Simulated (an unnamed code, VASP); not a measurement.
# Cross-check of ZnSe (Stilleite) between VASP and the unnamed code

One calculation is typed for both programs; each brings its own data sets. How far apart do they land? The cell is taken from a series of runs on this material, whose earlier steps may have relaxed, scaled, displaced or heated it; both programs get it as it stands.

Program: the unnamed code. Level of theory: plane waves, with VASP 6.6.1 beside it; PBE. Results are calculated unless marked as measured.

## Step 1: Starting point

The structure is tetragonal, space group I-4m2 (No. 119). The conventional cell has a = 4.175 Å, b = 4.175 Å, c = 5.534 Å, α = 90.00°, β = 90.00°, γ = 90.00°. Nearest to Zn lie 4 Se at 2.50 Å. Se has 4 Zn at 2.50 Å nearest. Farther neighbours and most contacts between anions are not listed.

## Step 2: VASP: zone-centre phonons, PBE

Second derivatives magnify differences that forces hide, and they need a tight electronic threshold.

Lines of VASP's logs that name or quote its potential files are left out.

INCAR

```
SYSTEM = ZnSe
PREC = Accurate
ENCUT = 500
EDIFF = 1E-08
NELM = 120
ISMEAR = 0
SIGMA = 0.01
LREAL = .FALSE.
ALGO = Normal
GGA = PE
NBANDS = 15
LORBIT = 11
LWAVE = .FALSE.
LCHARG = .FALSE.
ISIF = 2
IBRION = 8
LEPSILON = .TRUE.
LASPH = .TRUE.
GGA_COMPAT = .FALSE.
EFERMI = MIDGAP
KPAR = 2
```

POSCAR

```
ZnSe
1.0
    0.0000000000      2.9523039538      2.7669610972
    2.9523039538      0.0000000000      2.7669610972
    2.9523039538      2.9523039538      0.0000000000
Zn Se
1 1
Direct
    0.0000000000      0.0000000000      0.0000000000
    0.7500000000      0.7500000000      0.7500000000
```

KPOINTS

```
Automatic mesh
0
Gamma
12 12 12
0 0 0
```

PAW data sets: Zn and Se (PBE family, release 64).

Started as:

```
$ mpirun -np 2 vasp_std
```

Numbers of over 12 decimals in the logs are rounded to 6 here.

The program printed:

```text
[banner, memory and clock lines left out]
running    2 mpi-ranks, on    1 nodes
 distrk:  each k-point on    1 cores,    2 groups
 distr:  one band on    1 cores,    1 groups

 POSCAR found type information on POSCAR ZnSe
 POSCAR found :  2 types and       2 ions
 LDA part: xc-table for (Slater+PW92), standard interpolation
 POSCAR, INCAR and KPOINTS ok, starting setup
 FFT: planning ... GRIDC
 FFT: planning ... GRID_SOFT
 FFT: planning ... GRID
 WAVECAR not read
 entering main loop
       N       E                     dE             d eps       ncg     rms          rms(c)
DAV:   1     0.859396649451E+02    0.85940E+02   -0.85969E+03  4898   0.130E+03
DAV:   2    -0.735040307508E+00   -0.86675E+02   -0.81914E+02  5478   0.255E+02
DAV:   3    -0.626332127752E+01   -0.55283E+01   -0.55034E+01  5947   0.635E+01
DAV:   4    -0.631010642099E+01   -0.46785E-01   -0.46780E-01  5912   0.633E+00
DAV:   5    -0.631033930409E+01   -0.23288E-03   -0.23288E-03  6192   0.403E-01    0.428E+00
DAV:   6    -0.603370253045E+01    0.27664E+00   -0.57646E-01  7257   0.242E+01    0.330E+00
DAV:   7    -0.601605963270E+01    0.17643E-01   -0.15494E-01  5590   0.361E+00    0.141E+00
DAV:   8    -0.601595174232E+01    0.10789E-03   -0.43516E-03  5813   0.611E-01    0.427E-01
DAV:   9    -0.601623038978E+01   -0.27865E-03   -0.10580E-03  5877   0.253E-01    0.692E-02
DAV:  10    -0.601632379549E+01   -0.93406E-04   -0.13081E-04  6151   0.949E-02    0.159E-02
DAV:  11    -0.601633375248E+01   -0.99570E-05   -0.25046E-05  5583   0.361E-02    0.515E-03
DAV:  12    -0.601633492055E+01   -0.11681E-05   -0.25577E-06  6325   0.132E-02    0.354E-03
DAV:  13    -0.601633500354E+01   -0.82988E-07   -0.65778E-07  5555   0.732E-03    0.709E-04
DAV:  14    -0.601633504825E+01   -0.44711E-07   -0.43974E-08  6285   0.350E-03    0.375E-04
DAV:  15    -0.601633505841E+01   -0.10157E-07   -0.60194E-09  4300   0.157E-03    0.110E-04
DAV:  16    -0.601633507006E+01   -0.11653E-07   -0.95908E-10  2858   0.288E-04    0.439E-05
DAV:  17    -0.601633507183E+01   -0.17703E-08   -0.95260E-11  2613   0.102E-04
   1 F= -.60163351E+01 E0= -.60163351E+01  d E =0.000000E+00
 Linear response reoptimize wavefunctions to high precision
DAV:   1    -0.601633507046E+01    0.13652E-08   -0.16734E-11  3243   0.614E-05
DAV:   2    -0.601633507048E+01   -0.13188E-10   -0.29484E-12  2599   0.139E-05
 Linear response G [H, r] |phi>, progress :
  Direction:   1
       N       E                     dE             d eps       ncg     rms
RMM:   1    -0.499194597479E+02   -0.49919E+02    0.18232E+02  8113   0.670E+01
RMM:   2    -0.530204643954E+02   -0.31010E+01   -0.90203E+00  8342   0.213E+01
RMM:   3    -0.531438677388E+02   -0.12340E+00   -0.29345E-01  8725   0.423E+00
RMM:   4    -0.531526718640E+02   -0.88041E-02   -0.19335E-02  9242   0.819E-01
RMM:   5    -0.531527983680E+02   -0.12650E-03   -0.12045E-03  9307   0.206E-01
RMM:   6    -0.531528481408E+02   -0.49773E-04   -0.53504E-05  9468   0.549E-02
RMM:   7    -0.531528552890E+02   -0.71482E-05    0.19724E-05  9408   0.168E-02
RMM:   8    -0.531528581179E+02   -0.28290E-05    0.11781E-05  7986   0.544E-03
RMM:   9    -0.531528588782E+02   -0.76028E-06    0.11428E-05  7158   0.191E-03
RMM:  10    -0.531528592430E+02   -0.36484E-06    0.12089E-05  6557   0.784E-04
RMM:  11    -0.531528591714E+02    0.71638E-07   -0.88358E-06  5827   0.410E-04
RMM:  12    -0.531528591988E+02   -0.27349E-07    0.16177E-06  5291   0.274E-04
RMM:  13    -0.531528595808E+02   -0.38200E-06    0.23030E-06  4697   0.243E-04
RMM:  14    -0.531528593830E+02    0.19772E-06   -0.36417E-08  4186   0.221E-04
RMM:  15    -0.531528594534E+02   -0.70395E-07    0.95525E-06  3758   0.226E-04
RMM:  16    -0.531528594262E+02    0.27212E-07   -0.67328E-06  3452   0.216E-04
RMM:  17    -0.531528594740E+02   -0.47790E-07    0.10460E-05  3231   0.223E-04
 Linear response G [H, r] |phi>, progress :
  Direction:   2
       N       E                     dE             d eps       ncg     rms
RMM:   1    -0.474160069973E+02   -0.47416E+02    0.19525E+02  8083   0.674E+01
RMM:   2    -0.507685222046E+02   -0.33525E+01   -0.79493E+00  8303   0.203E+01
RMM:   3    -0.508814178289E+02   -0.11290E+00   -0.22178E-01  8707   0.381E+00
RMM:   4    -0.508891206549E+02   -0.77028E-02   -0.15545E-02  9336   0.735E-01
RMM:   5    -0.508892990691E+02   -0.17841E-03   -0.64143E-04  9275   0.181E-01
RMM:   6    -0.508893563119E+02   -0.57243E-04   -0.31096E-05  9528   0.477E-02
RMM:   7    -0.508893637538E+02   -0.74419E-05    0.19788E-05  9373   0.147E-02
RMM:   8    -0.508893663538E+02   -0.26000E-05    0.80111E-06  7927   0.468E-03
RMM:   9    -0.508893669225E+02   -0.56867E-06    0.82812E-06  7102   0.168E-03
RMM:  10    -0.508893673377E+02   -0.41524E-06   -0.68708E-06  6562   0.672E-04
RMM:  11    -0.508893674347E+02   -0.96941E-07    0.35716E-06  5776   0.352E-04
RMM:  12    -0.508893674407E+02   -0.60303E-08   -0.84849E-06  5287   0.242E-04
[...]
Linear response to external field, progress :
  Direction:   1
       N       E                     dE             d eps       ncg     rms          rms(c)
RMM:   1    -0.857918337266E+00   -0.85792E+00   -0.36651E+00 20904   0.355E+00
RMM:   2    -0.945763046095E+00   -0.87845E-01   -0.16218E-02 24978   0.702E-01    0.145E+00
[...]
RMM:   5    -0.955701318080E+00   -0.19024E-01   -0.14071E-03 14240   0.229E-01    0.349E-02
RMM:   6    -0.957123521287E+00   -0.14222E-02   -0.62872E-05 14066   0.453E-02    0.191E-02
RMM:   7    -0.958324291441E+00   -0.12008E-02   -0.19142E-05 14266   0.252E-02    0.168E-03
RMM:   8    -0.958398187650E+00   -0.73896E-04   -0.14152E-06 15013   0.360E-03    0.100E-03
RMM:   9    -0.958394373225E+00    0.38144E-05   -0.41791E-07 15049   0.152E-03    0.194E-04
RMM:  10    -0.958400509836E+00   -0.61366E-05   -0.18942E-07 14158   0.382E-04    0.513E-05
RMM:  11    -0.958395893893E+00    0.46159E-05   -0.70850E-08 11957   0.123E-04    0.159E-05
RMM:  12    -0.958395329706E+00    0.56419E-06   -0.32721E-08  8757   0.533E-05    0.242E-06
 change of polarisation eV/A/(eV/A) component  3 :     0.582     0.050     1.760
 dielectric tensor                  component  3 :     2.182     0.189     7.602
 Linear response DOF=           4
 Linear response progress:
  Degree of freedom:   1/  4
       N       E                     dE             d eps       ncg     rms          rms(c)
RMM:   1    -0.211854331915E+00   -0.21185E+00   -0.19997E-02 20031   0.192E+00
RMM:   2    -0.210433900721E+00    0.14204E-02   -0.21635E-03 22742   0.327E-01    0.784E-02
RMM:   3    -0.210104862659E+00    0.32904E-03   -0.28726E-05 25684   0.423E-02    0.476E-02
RMM:   4    -0.209649752515E+00    0.45511E-03   -0.19602E-05 26413   0.306E-02    0.262E-03
RMM:   5    -0.209656879334E+00   -0.71268E-05   -0.47318E-07 27707   0.437E-03    0.762E-04
RMM:   6    -0.209652859093E+00    0.40202E-05   -0.67721E-08 27843   0.141E-03    0.386E-04
RMM:   7    -0.209652059270E+00    0.79982E-06   -0.13492E-08 26650   0.629E-04    0.461E-05
RMM:   8    -0.209652126561E+00   -0.67291E-07   -0.50013E-10 28573   0.110E-04    0.252E-05
RMM:   9    -0.209652272214E+00   -0.14565E-06    0.77175E-11 27314   0.619E-05    0.487E-06
RMM:  10    -0.209652269955E+00    0.22581E-08    0.47278E-11 26655   0.106E-05    0.314E-06
 first order change of Fermi-energy  -0.15082E-04
 force on displaced ion       1 direction 1 :  -4.742  -0.000   0.000
 Born effective charge ion    1 direction 1 :   2.226   0.000   0.000
 Linear response progress:
  Degree of freedom:   2/  4
       N       E                     dE             d eps       ncg     rms          rms(c)
RMM:   1    -0.211487525908E+00   -0.21149E+00   -0.18301E-02 11778   0.193E+00
RMM:   2    -0.210188776655E+00    0.12987E-02   -0.19397E-03 13276   0.311E-01    0.748E-02
RMM:   3    -0.209849512139E+00    0.33926E-03   -0.26699E-05 14943   0.400E-02    0.456E-02
RMM:   4    -0.209379835498E+00    0.46968E-03   -0.21755E-05 14948   0.319E-02    0.277E-03
RMM:   5    -0.209385666428E+00   -0.58309E-05   -0.69190E-07 16126   0.544E-03    0.753E-04
RMM:   6    -0.209379451450E+00    0.62150E-05   -0.58995E-08 16212   0.141E-03    0.461E-04
RMM:   7    -0.209379609698E+00   -0.15825E-06   -0.17176E-08 15526   0.717E-04    0.473E-05
RMM:   8    -0.209379678831E+00   -0.69133E-07   -0.68681E-10 16704   0.114E-04    0.284E-05
RMM:   9    -0.209379783579E+00   -0.10475E-06    0.37327E-10 15932   0.690E-05    0.595E-06
RMM:  10    -0.209379803808E+00   -0.20230E-07    0.83446E-11 16417   0.132E-05    0.285E-06
RMM:  11    -0.209379835384E+00   -0.31576E-07    0.66654E-11 15220   0.887E-06    0.533E-07
RMM:  12    -0.209379833389E+00    0.19948E-08    0.12692E-11 11357   0.206E-06    0.248E-07
 first order change of Fermi-energy  -0.76797E-04
 force on displaced ion       1 direction 3 :   0.000   0.000  -4.564
 Born effective charge ion    1 direction 3 :   0.000   0.000   2.008
 Linear response progress:
  Degree of freedom:   3/  4
       N       E                     dE             d eps       ncg     rms          rms(c)
RMM:   1    -0.826813778312E-01   -0.82681E-01    0.10736E-01 34861   0.163E+00
RMM:   2    -0.822515954845E-01    0.42978E-03   -0.28706E-03 22183   0.438E-01    0.108E-01
RMM:   3    -0.824816570968E-01   -0.23006E-03   -0.13083E-04 25074   0.892E-02    0.599E-02
RMM:   4    -0.828973969948E-01   -0.41574E-03   -0.43514E-05 25323   0.465E-02    0.760E-03
RMM:   5    -0.829148589254E-01   -0.17462E-04   -0.14851E-06 25296   0.901E-03    0.412E-03
RMM:   6    -0.829065647581E-01    0.82942E-05   -0.13315E-07 25236   0.255E-03    0.157E-03
RMM:   7    -0.829052499079E-01    0.13149E-05   -0.49085E-08 24656   0.110E-03    0.235E-04
RMM:   8    -0.829075565282E-01   -0.23066E-05   -0.35818E-09 25946   0.265E-04    0.567E-05
RMM:   9    -0.829074241669E-01    0.13236E-06    0.53762E-10 24461   0.138E-04    0.956E-06
RMM:  10    -0.829073635226E-01    0.60644E-07    0.46563E-10 26225   0.229E-05    0.714E-06
RMM:  11    -0.829073951210E-01   -0.31598E-07    0.17633E-10 24664   0.113E-05    0.221E-06
RMM:  12    -0.829074012221E-01   -0.61011E-08    0.21499E-10 18411   0.290E-06    0.240E-07
 first order change of Fermi-energy   0.12926E-03
 force on displaced ion       2 direction 1 :  -4.625   0.000  -0.000
 Born effective charge ion    2 direction 1 :  -2.231   0.000   0.000
 Linear response progress:
  Degree of freedom:   4/  4
       N       E                     dE             d eps       ncg     rms          rms(c)
RMM:   1    -0.825909944522E-01   -0.82591E-01    0.10076E-01 20044   0.160E+00
RMM:   2    -0.820458543620E-01    0.54514E-03   -0.29584E-03 13267   0.433E-01    0.102E-01
RMM:   3    -0.822419424718E-01   -0.19609E-03   -0.12262E-04 14580   0.849E-02    0.572E-02
RMM:   4    -0.826248803770E-01   -0.38294E-03   -0.34881E-05 14597   0.422E-02    0.716E-03
RMM:   5    -0.826486081295E-01   -0.23728E-04   -0.10921E-06 14802   0.731E-03    0.397E-03
RMM:   6    -0.826407280365E-01    0.78801E-05   -0.15213E-07 14581   0.236E-03    0.878E-04
RMM:   7    -0.826400652137E-01    0.66282E-06   -0.27981E-08 14596   0.750E-04    0.171E-04
RMM:   8    -0.826418672160E-01   -0.18020E-05   -0.24670E-09 14735   0.192E-04    0.503E-05
RMM:   9    -0.826417281324E-01    0.13908E-06    0.10381E-09 14371   0.117E-04    0.774E-06
RMM:  10    -0.826416923029E-01    0.35830E-07    0.12980E-09 14610   0.147E-05    0.681E-06
RMM:  11    -0.826417197834E-01   -0.27480E-07    0.10782E-09 13614   0.913E-06    0.187E-06
RMM:  12    -0.826417269769E-01   -0.71936E-08    0.12017E-09 10338   0.208E-06    0.255E-07
 first order change of Fermi-energy   0.77692E-03
 force on displaced ion       2 direction 3 :   0.000   0.000  -4.543
 Born effective charge ion    2 direction 3 :   0.000   0.000  -2.015
 Born effective charges drift removed
 Linear response finished
```

From OUTCAR (step 2):

```text
ion  position               nearest neighbor table
   1  0.000  0.000  0.000-   2 2.50   2 2.50   2 2.50   2 2.50
   2  0.750  0.750  0.750-   1 2.50   1 2.50   1 2.50   1 2.50

  LATTYP: Found a body centered tetragonal cell.
 ALAT       =     4.1751882917
 C/A-ratio  =     1.3254305693

 Subroutine GETGRP returns: Found  8 space group operations
 (whereof  8 operations were pure point group operations)

The static configuration has the point symmetry D_2d.

 Found    163 irreducible k-points:

   k-points           NKPTS =    163   k-points in BZ     NKDIM =    163   number of bands    NBANDS=     15

   dimension x,y,z NGX =    30 NGY =   30 NGZ =   30
   dimension x,y,z NGXF=    60 NGYF=   60 NGZF=   60

   ENCUT  =  500.0 eV  36.75 Ry    6.06 a.u.   7.38  7.38  7.61*2*pi/ulx,y,z

   NELECT =      18.0000    total number of electrons

 k-points in reciprocal lattice and weights: Automatic mesh
   0.00000000  0.00000000  0.00000000       0.001
   0.08333333 -0.00000000  0.00000000       0.005
   0.16666667 -0.00000000  0.00000000       0.005
   0.25000000 -0.00000000  0.00000000       0.005
   0.33333333 -0.00000000  0.00000000       0.005
   0.41666667  0.00000000  0.00000000       0.005
   0.50000000 -0.00000000  0.00000000       0.002
   0.08333333  0.08333333  0.00000000       0.001
   0.16666667  0.08333333  0.00000000       0.005
[...]
-0.33333333  0.16666667  0.50000000       0.002
  -0.25000000  0.25000000  0.50000000       0.001

 average (electrostatic) potential at core
       1 -37.4520       2 -56.3344

  Total       -0.5513215     -0.5513215      0.0523445      0.0000000      0.0000000      0.0000000
  in kB      -18.3130339    -18.3130339      1.7387062      0.0000000      0.0000000      0.0000000
  external PRESSURE =     -11.6291205 kB  Pullay stress =       0.0000000 kB

  energy-cutoff  :      500.00
  volume of cell :       48.23
      direct lattice vectors                 reciprocal lattice vectors
     0.000000000  2.952303954  2.766961097    -0.169359256  0.169359256  0.180703661
     2.952303954  0.000000000  2.766961097     0.169359256 -0.169359256  0.180703661
     2.952303954  2.952303954  0.000000000     0.169359256  0.169359256 -0.180703661

 POSITION                                       TOTAL-FORCE (eV/Angst)
 -----------------------------------------------------------------------------------
      0.00000      0.00000      0.00000         0.000000     -0.000000      0.000000
      4.42846      4.42846      4.15044        -0.000000      0.000000     -0.000000
 -----------------------------------------------------------------------------------
    total drift:                                0.000001      0.000001     -0.000002

 MACROSCOPIC STATIC DIELECTRIC TENSOR (including local field effects in DFT)
 ------------------------------------------------------
           7.692416    -0.000000     0.000000
           0.000000     7.692416     0.000000
           0.000000     0.000000     7.601565
 ------------------------------------------------------

 PIEZOELECTRIC TENSOR (including local field effects)  for field in x, y, z        (C/m^2)
          XX          YY          ZZ          XY          YZ          ZX
  --------------------------------------------------------------------------------
  x     0.00000     0.00000     0.00000     0.00000     0.70012     0.00000
  y     0.00000     0.00000     0.00000     0.00000     0.00000     0.70012
  z     0.00000     0.00000     0.00000     0.78094     0.00000     0.00000

 BORN EFFECTIVE CHARGES (including local field effects) (in |e|, cummulative output)
 ---------------------------------------------------------------------------------
 ion    1
    1     2.22901     0.00000     0.00000
    2     0.00000     2.22901     0.00000
    3     0.00000     0.00000     2.01163
 ion    2
    1    -2.22901     0.00000     0.00000
    2     0.00000    -2.22901     0.00000
    3     0.00000     0.00000    -2.01163

 Eigenvectors and eigenvalues of the dynamical matrix
 ----------------------------------------------------

   1 f  =    5.660263 THz    35.564484 2PiTHz  188.806065 cm-1    23.408958 meV
             X         Y         Z           dx          dy          dz
      0.000000  0.000000  0.000000     0.000000    0.743752    0.000000
      4.428456  4.428456  4.150442     0.000000   -0.668455    0.000000

   2 f  =    5.660263 THz    35.564484 2PiTHz  188.806065 cm-1    23.408958 meV
             X         Y         Z           dx          dy          dz
      0.000000  0.000000  0.000000     0.743752    0.000000    0.000000
      4.428456  4.428456  4.150442    -0.668455    0.000000    0.000000

   3 f  =    5.578472 THz    35.050576 2PiTHz  186.077809 cm-1    23.070698 meV
             X         Y         Z           dx          dy          dz
      0.000000  0.000000  0.000000     0.000000    0.000000    0.740365
      4.428456  4.428456  4.150442     0.000000    0.000000   -0.672205

   4 f/i=    0.006368 THz     0.040010 2PiTHz    0.212405 cm-1     0.026335 meV
             X         Y         Z           dx          dy          dz
      0.000000  0.000000  0.000000     0.000000    0.000000   -0.672205
      4.428456  4.428456  4.150442     0.000000    0.000000   -0.740365

   5 f/i=    0.035066 THz     0.220328 2PiTHz    1.169685 cm-1     0.145022 meV
             X         Y         Z           dx          dy          dz
      0.000000  0.000000  0.000000     0.000000   -0.668455    0.000000
      4.428456  4.428456  4.150442     0.000000   -0.743752    0.000000

   6 f/i=    0.035066 THz     0.220328 2PiTHz    1.169685 cm-1     0.145022 meV
             X         Y         Z           dx          dy          dz
      0.000000  0.000000  0.000000    -0.668455    0.000000    0.000000
      4.428456  4.428456  4.150442    -0.743752    0.000000    0.000000

 MACROSCOPIC STATIC DIELECTRIC TENSOR IONIC CONTRIBUTION
 ------------------------------------------------------
           3.979724     0.000000     0.000000
           0.000000     3.979724     0.000000
           0.000000     0.000000     3.334017
 ------------------------------------------------------

 ELASTIC MODULI CONTR FROM IONIC RELAXATION (kBar)
 Direction    XX          YY          ZZ          XY          YZ          ZX
 --------------------------------------------------------------------------------
 XX           0.0000      0.0000      0.0000      0.0000      0.0000      0.0000
 YY           0.0000      0.0000      0.0000      0.0000      0.0000      0.0000
 ZZ           0.0000      0.0000      0.0000      0.0000      0.0000      0.0000
 XY           0.0000      0.0000      0.0000    -93.8840      0.0000      0.0000
 YZ           0.0000      0.0000      0.0000      0.0000   -105.9098      0.0000
 ZX           0.0000      0.0000      0.0000      0.0000      0.0000    -94.6419
 --------------------------------------------------------------------------------

 PIEZOELECTRIC TENSOR IONIC CONTR  for field in x, y, z        (C/m^2)
          XX          YY          ZZ          XY          YZ          ZX
  --------------------------------------------------------------------------------
  x     0.00000     0.00000     0.00000     0.00000    -0.61090     0.00000
  y     0.00000     0.00000     0.00000     0.00000     0.00000    -0.57748
  z     0.00000     0.00000     0.00000    -0.52644     0.00000     0.00000
```

With a direct gap this small, the dielectric response converges slowly with the mesh, so tensor and charges are uncertain; a mesh that holds the point of the least gap tends to give too large a tensor.

(Continued in part 2 of 2.)

[Lines on the potential files, build, host, timing and source positions are cut from VASP's logs without a mark.]

[Logs are printed without paths, hosts, clocks, repeated set-up lines and the standing remarks that a program may print on its own settings, such as how far it seeks lower states.]

[Hosts, paths, dates, database ids (printed as entryN), source tags and the programs' standing remarks are cut or masked in the printed files.]

[VASP runs that did not converge can be left out without a line of their own.]
